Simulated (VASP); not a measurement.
# YIr2 (Fd-3m) in VASP: further runs, part 2 of 2

VASP 6.6.1.

### 4 Single point, r2SCAN

This run uses another cell than the first one, of 16.79 Å³/atom.

POSCAR reads:

```
YIr2
1.0
    0.0000000000      3.6932002311      3.6932002311
    3.6932002311      0.0000000000      3.6932002311
    3.6932002311      3.6932002311      0.0000000000
Y Ir
2 4
Direct
    0.5000000000      0.5000000000      0.5000000000
    0.7500000000      0.7500000000      0.7500000000
    0.1250000000      0.1250000000      0.1250000000
    0.6250000000      0.1250000000      0.1250000000
    0.1250000000      0.1250000000      0.6250000000
    0.1250000000      0.6250000000      0.1250000000
```

INCAR.step1 reads:

```
PREC = Accurate ; ENCUT = 520
ISMEAR = 0 ; SIGMA = 0.1
LREAL = False ; LASPH = True
NELM = 80 ; NBANDS = 38
GGA = PE ; ALGO = Normal
EDIFF = 1E-4 ; LWAVE = True
LCHARG = False
```

INCAR.step2 reads:

```
PREC = Accurate ; ENCUT = 520
EDIFF = 1E-6 ; ISMEAR = 0
SIGMA = 0.1 ; LREAL = False
LASPH = True ; NELM = 80
ALGO = Normal ; ISIF = 2
LWAVE = False ; LCHARG = False
METAGGA = R2SCAN ; LMIXTAU = True
NBANDS = 38 ; ISTART = 1
```

KPOINTS reads:

```
Automatic mesh
0
Gamma
  8 8 8
```

Potentials or basis: VASP PAW PBE potentials, release 64 (Y_sv, Ir).

On the command line:

```bash
$ cat potpaw_PBE.64/Y_sv/POTCAR potpaw_PBE.64/Ir/POTCAR > POTCAR
$ cp INCAR.step1 INCAR
$ mpirun -np 1 vasp_std > vasp.out
$ cp INCAR.step2 INCAR
$ mpirun -np 1 vasp_std > vasp.out
```

OUTCAR:

```text
PREC = Accurate
   ENCUT = 520
   EDIFF = 1E-6
   ISMEAR = 0
   LREAL = False
   LASPH = True
   NELM = 80
   ISIF = 2
   METAGGA = R2SCAN
   ISTART = 1

 ion  position               nearest neighbor table
   1  0.500  0.500  0.500-   3 3.06   5 3.06   3 3.06   5 3.06   4 3.06   6 3.06   4 3.06   6 3.06
                             6 3.06   3 3.06   5 3.06   4 3.06   2 3.20   2 3.20   2 3.20   2 3.20
   2  0.750  0.750  0.750-   4 3.06   6 3.06   4 3.06   6 3.06   3 3.06   5 3.06   3 3.06   5 3.06
                             3 3.06   5 3.06   4 3.06   6 3.06   1 3.20   1 3.20   1 3.20   1 3.20
   3  0.125  0.125  0.125-   4 2.61   5 2.61   6 2.61   5 2.61   6 2.61   4 2.61   1 3.06   2 3.06
                             1 3.06   2 3.06   1 3.06   2 3.06
[... 1199 lines left out ...]
  Total       10.1508498     10.1508498     10.1508498      0.0000000      0.0000000     -0.0000000
  in kB      161.4263497    161.4263497    161.4263497      0.0000000      0.0000000     -0.0000000
  external PRESSURE =     161.4263497 kB  Pullay stress =       0.0000000 kB

 VOLUME and BASIS-vectors are now :
 -----------------------------------------------------------------------------
  energy-cutoff  :      520.00
  volume of cell :      100.75
      direct lattice vectors                 reciprocal lattice vectors
     0.000000000  3.693200231  3.693200231    -0.135383940  0.135383940  0.135383940
     3.693200231  0.000000000  3.693200231     0.135383940 -0.135383940  0.135383940
     3.693200231  3.693200231  0.000000000     0.135383940  0.135383940 -0.135383940

 POSITION                                       TOTAL-FORCE (eV/Angst)
 -----------------------------------------------------------------------------------
      3.69320      3.69320      3.69320         0.000000      0.000000      0.000000
      5.53980      5.53980      5.53980        -0.000000     -0.000000     -0.000000
      0.92330      0.92330      0.92330         0.000000      0.000000      0.000000
      0.92330      2.76990      2.76990         0.000000      0.000000      0.000000
      2.76990      2.76990      0.92330         0.000000      0.000000      0.000000
      2.76990      0.92330      2.76990         0.000000      0.000000      0.000000
 -----------------------------------------------------------------------------------
    total drift:                               -0.000000     -0.000000      0.000000

  FREE ENERGIE OF THE ION-ELECTRON SYSTEM (eV)
  ---------------------------------------------------
  free  energy   TOTEN  =      -255.1303835715 eV

  energy  without entropy=     -255.1181596399  energy(sigma->0) =     -255.12427161
```

OUTCAR.step1:

```text
PREC = Accurate
   ENCUT = 520
   ISMEAR = 0
   LREAL = False
   LASPH = True
[... 1227 lines left out ...]
      0.92330      0.92330      0.92330        -0.000000     -0.000000      0.000000
      0.92330      2.76990      2.76990        -0.000000     -0.000000      0.000000
      2.76990      2.76990      0.92330        -0.000000     -0.000000      0.000000
      2.76990      0.92330      2.76990        -0.000000     -0.000000      0.000000
 -----------------------------------------------------------------------------------
    total drift:                               -0.000000     -0.000000      0.000000

  FREE ENERGIE OF THE ION-ELECTRON SYSTEM (eV)
  ---------------------------------------------------
  free  energy   TOTEN  =       -52.7343244418 eV

  energy  without entropy=      -52.7212907142  energy(sigma->0) =      -52.72780758
```

OSZICAR.step1:

```text
N       E                     dE             d eps       ncg     rms          rms(c)
DAV:   1     0.557443882525E+03    0.55744E+03   -0.26680E+04  2204   0.154E+03
DAV:   2    -0.959364549008E+01   -0.56704E+03   -0.54551E+03  2204   0.475E+02
DAV:   3    -0.517681906172E+02   -0.42175E+02   -0.39818E+02  3330   0.113E+02
DAV:   4    -0.551976214076E+02   -0.34294E+01   -0.33991E+01  3438   0.266E+01
DAV:   5    -0.552644835012E+02   -0.66862E-01   -0.66824E-01  2986   0.325E+00    0.657E+01
DAV:   6    -0.534273774625E+02    0.18371E+01   -0.57788E+00  2960   0.170E+01    0.295E+01
DAV:   7    -0.530601033582E+02    0.36727E+00   -0.31789E+00  3154   0.869E+00    0.209E+01
DAV:   8    -0.527383287055E+02    0.32177E+00   -0.15396E+00  3288   0.830E+00    0.473E+00
DAV:   9    -0.527376049894E+02    0.72372E-03   -0.80006E-02  2752   0.197E+00    0.166E+00
DAV:  10    -0.527342216530E+02    0.33833E-02   -0.12624E-02  2858   0.491E-01    0.219E-01
DAV:  11    -0.527343557970E+02   -0.13414E-03   -0.13484E-03  2884   0.227E-01    0.318E-01
DAV:  12    -0.527343244418E+02    0.31355E-04   -0.48326E-05  1526   0.469E-02
   1 F= -.52734324E+02 E0= -.52727808E+02  d E =-.130337E-01
```

It took 7.2 min on 1 thread of Intel Xeon Platinum 8488C (Sapphire Rapids), shared host; peak memory 0.32 GiB.

What came out:

- Free energy: -255.1304 eV
- Pressure: 16.1 GPa
- Band gap on the k mesh: zero (bands 29 and 30 overlap by 0.64 eV)

Caveat: the cell stands under pressure; the PAW data sets were made with another functional, which shifts forces and pressure a little; spin-orbit coupling is left out, which moves the levels of the heavy elements.

### 5 Single point, r2SCAN

This run uses another cell than the first one, of 17.24 Å³/atom.

Changes to POSCAR since step 4:

```diff
@@ -2,5 +2,5 @@
 1.0
-    0.0000000000      3.6932002311      3.6932002311
-    3.6932002311      0.0000000000      3.6932002311
-    3.6932002311      3.6932002311      0.0000000000
+    0.0000000000      3.7260587453      3.7260587453
+    3.7260587453      0.0000000000      3.7260587453
+    3.7260587453      3.7260587453      0.0000000000
 Y Ir
```

INCAR.step1 is that of step 4.

INCAR.step2 is that of step 4.

KPOINTS reads:

```
regular mesh
0
Gamma
  8 8 8
```

On the command line:

```bash
$ cat potpaw_PBE.64/Y_sv/POTCAR potpaw_PBE.64/Ir/POTCAR > POTCAR
$ cp INCAR.step1 INCAR
$ mpirun -np 1 vasp_std > vasp.out
$ cp INCAR.step2 INCAR
$ mpirun -np 1 vasp_std > vasp.out
```

It took 6.9 min on 1 thread of Intel Xeon Platinum 8488C (Sapphire Rapids), shared host; peak memory 0.33 GiB.

The run converged. Its results:

```yaml
Free_energy: -255.3420 eV
Pressure: 9.0 GPa
Band_gap_on_the_k_mesh: zero (bands 29 and 30 overlap by 0.61 eV)
```

Levels at points of the mesh, in eV from the Fermi level:
```csv
k point,band 27,band 28,band 29,band 30,band 31,band 32
"(0.00, 0.00, 0.00)",-0.68,-0.68,-0.02,-0.02,-0.02,1.23
"(0.50, 0.00, 0.00)",-0.87,-0.29,-0.29,1.19,1.19,1.23
"(0.50, 0.50, 0.00)",-0.66,-0.66,-0.55,-0.55,0.77,0.77
```

Caveat: the cell stands under pressure; the PAW data sets were made with another functional, which shifts forces and pressure a little; spin-orbit coupling is left out, which moves the levels of the heavy elements.

### 6 The runs side by side

| cell | k mesh | gap on the mesh (eV) | pressure (GPa) |
| --- | --- | --- | --- |
| a = 5.320 Å, angles 60.0°, 6 atoms | 4 × 4 × 4 | none | 2.2 |
| a = 5.139 Å, angles 60.0°, 6 atoms | 8 × 8 × 8 | none | 31.5 |
| a = 5.223 Å, angles 60.0°, 6 atoms | 8 × 8 × 8 | none | 16.1 |
| a = 5.269 Å, angles 60.0°, 6 atoms | 8 × 8 × 8 | none | 9.0 |

Alike in all rows: task single point; level r2SCAN; potentials or basis VASP PAW PBE potentials, release 64 (Y_sv, Ir); no spin polarisation; cutoff (eV) 520; smearing gaussian 0.1 eV.

Caveats: some runs use coarse meshes; the PAW data sets were made with another functional, which shifts forces and pressure a little; spin-orbit coupling is left out, which moves the levels of the heavy elements; the cell stands under pressure (at least some runs).

Total energies depend on the potentials used, so only differences within one code and one set of settings carry meaning.
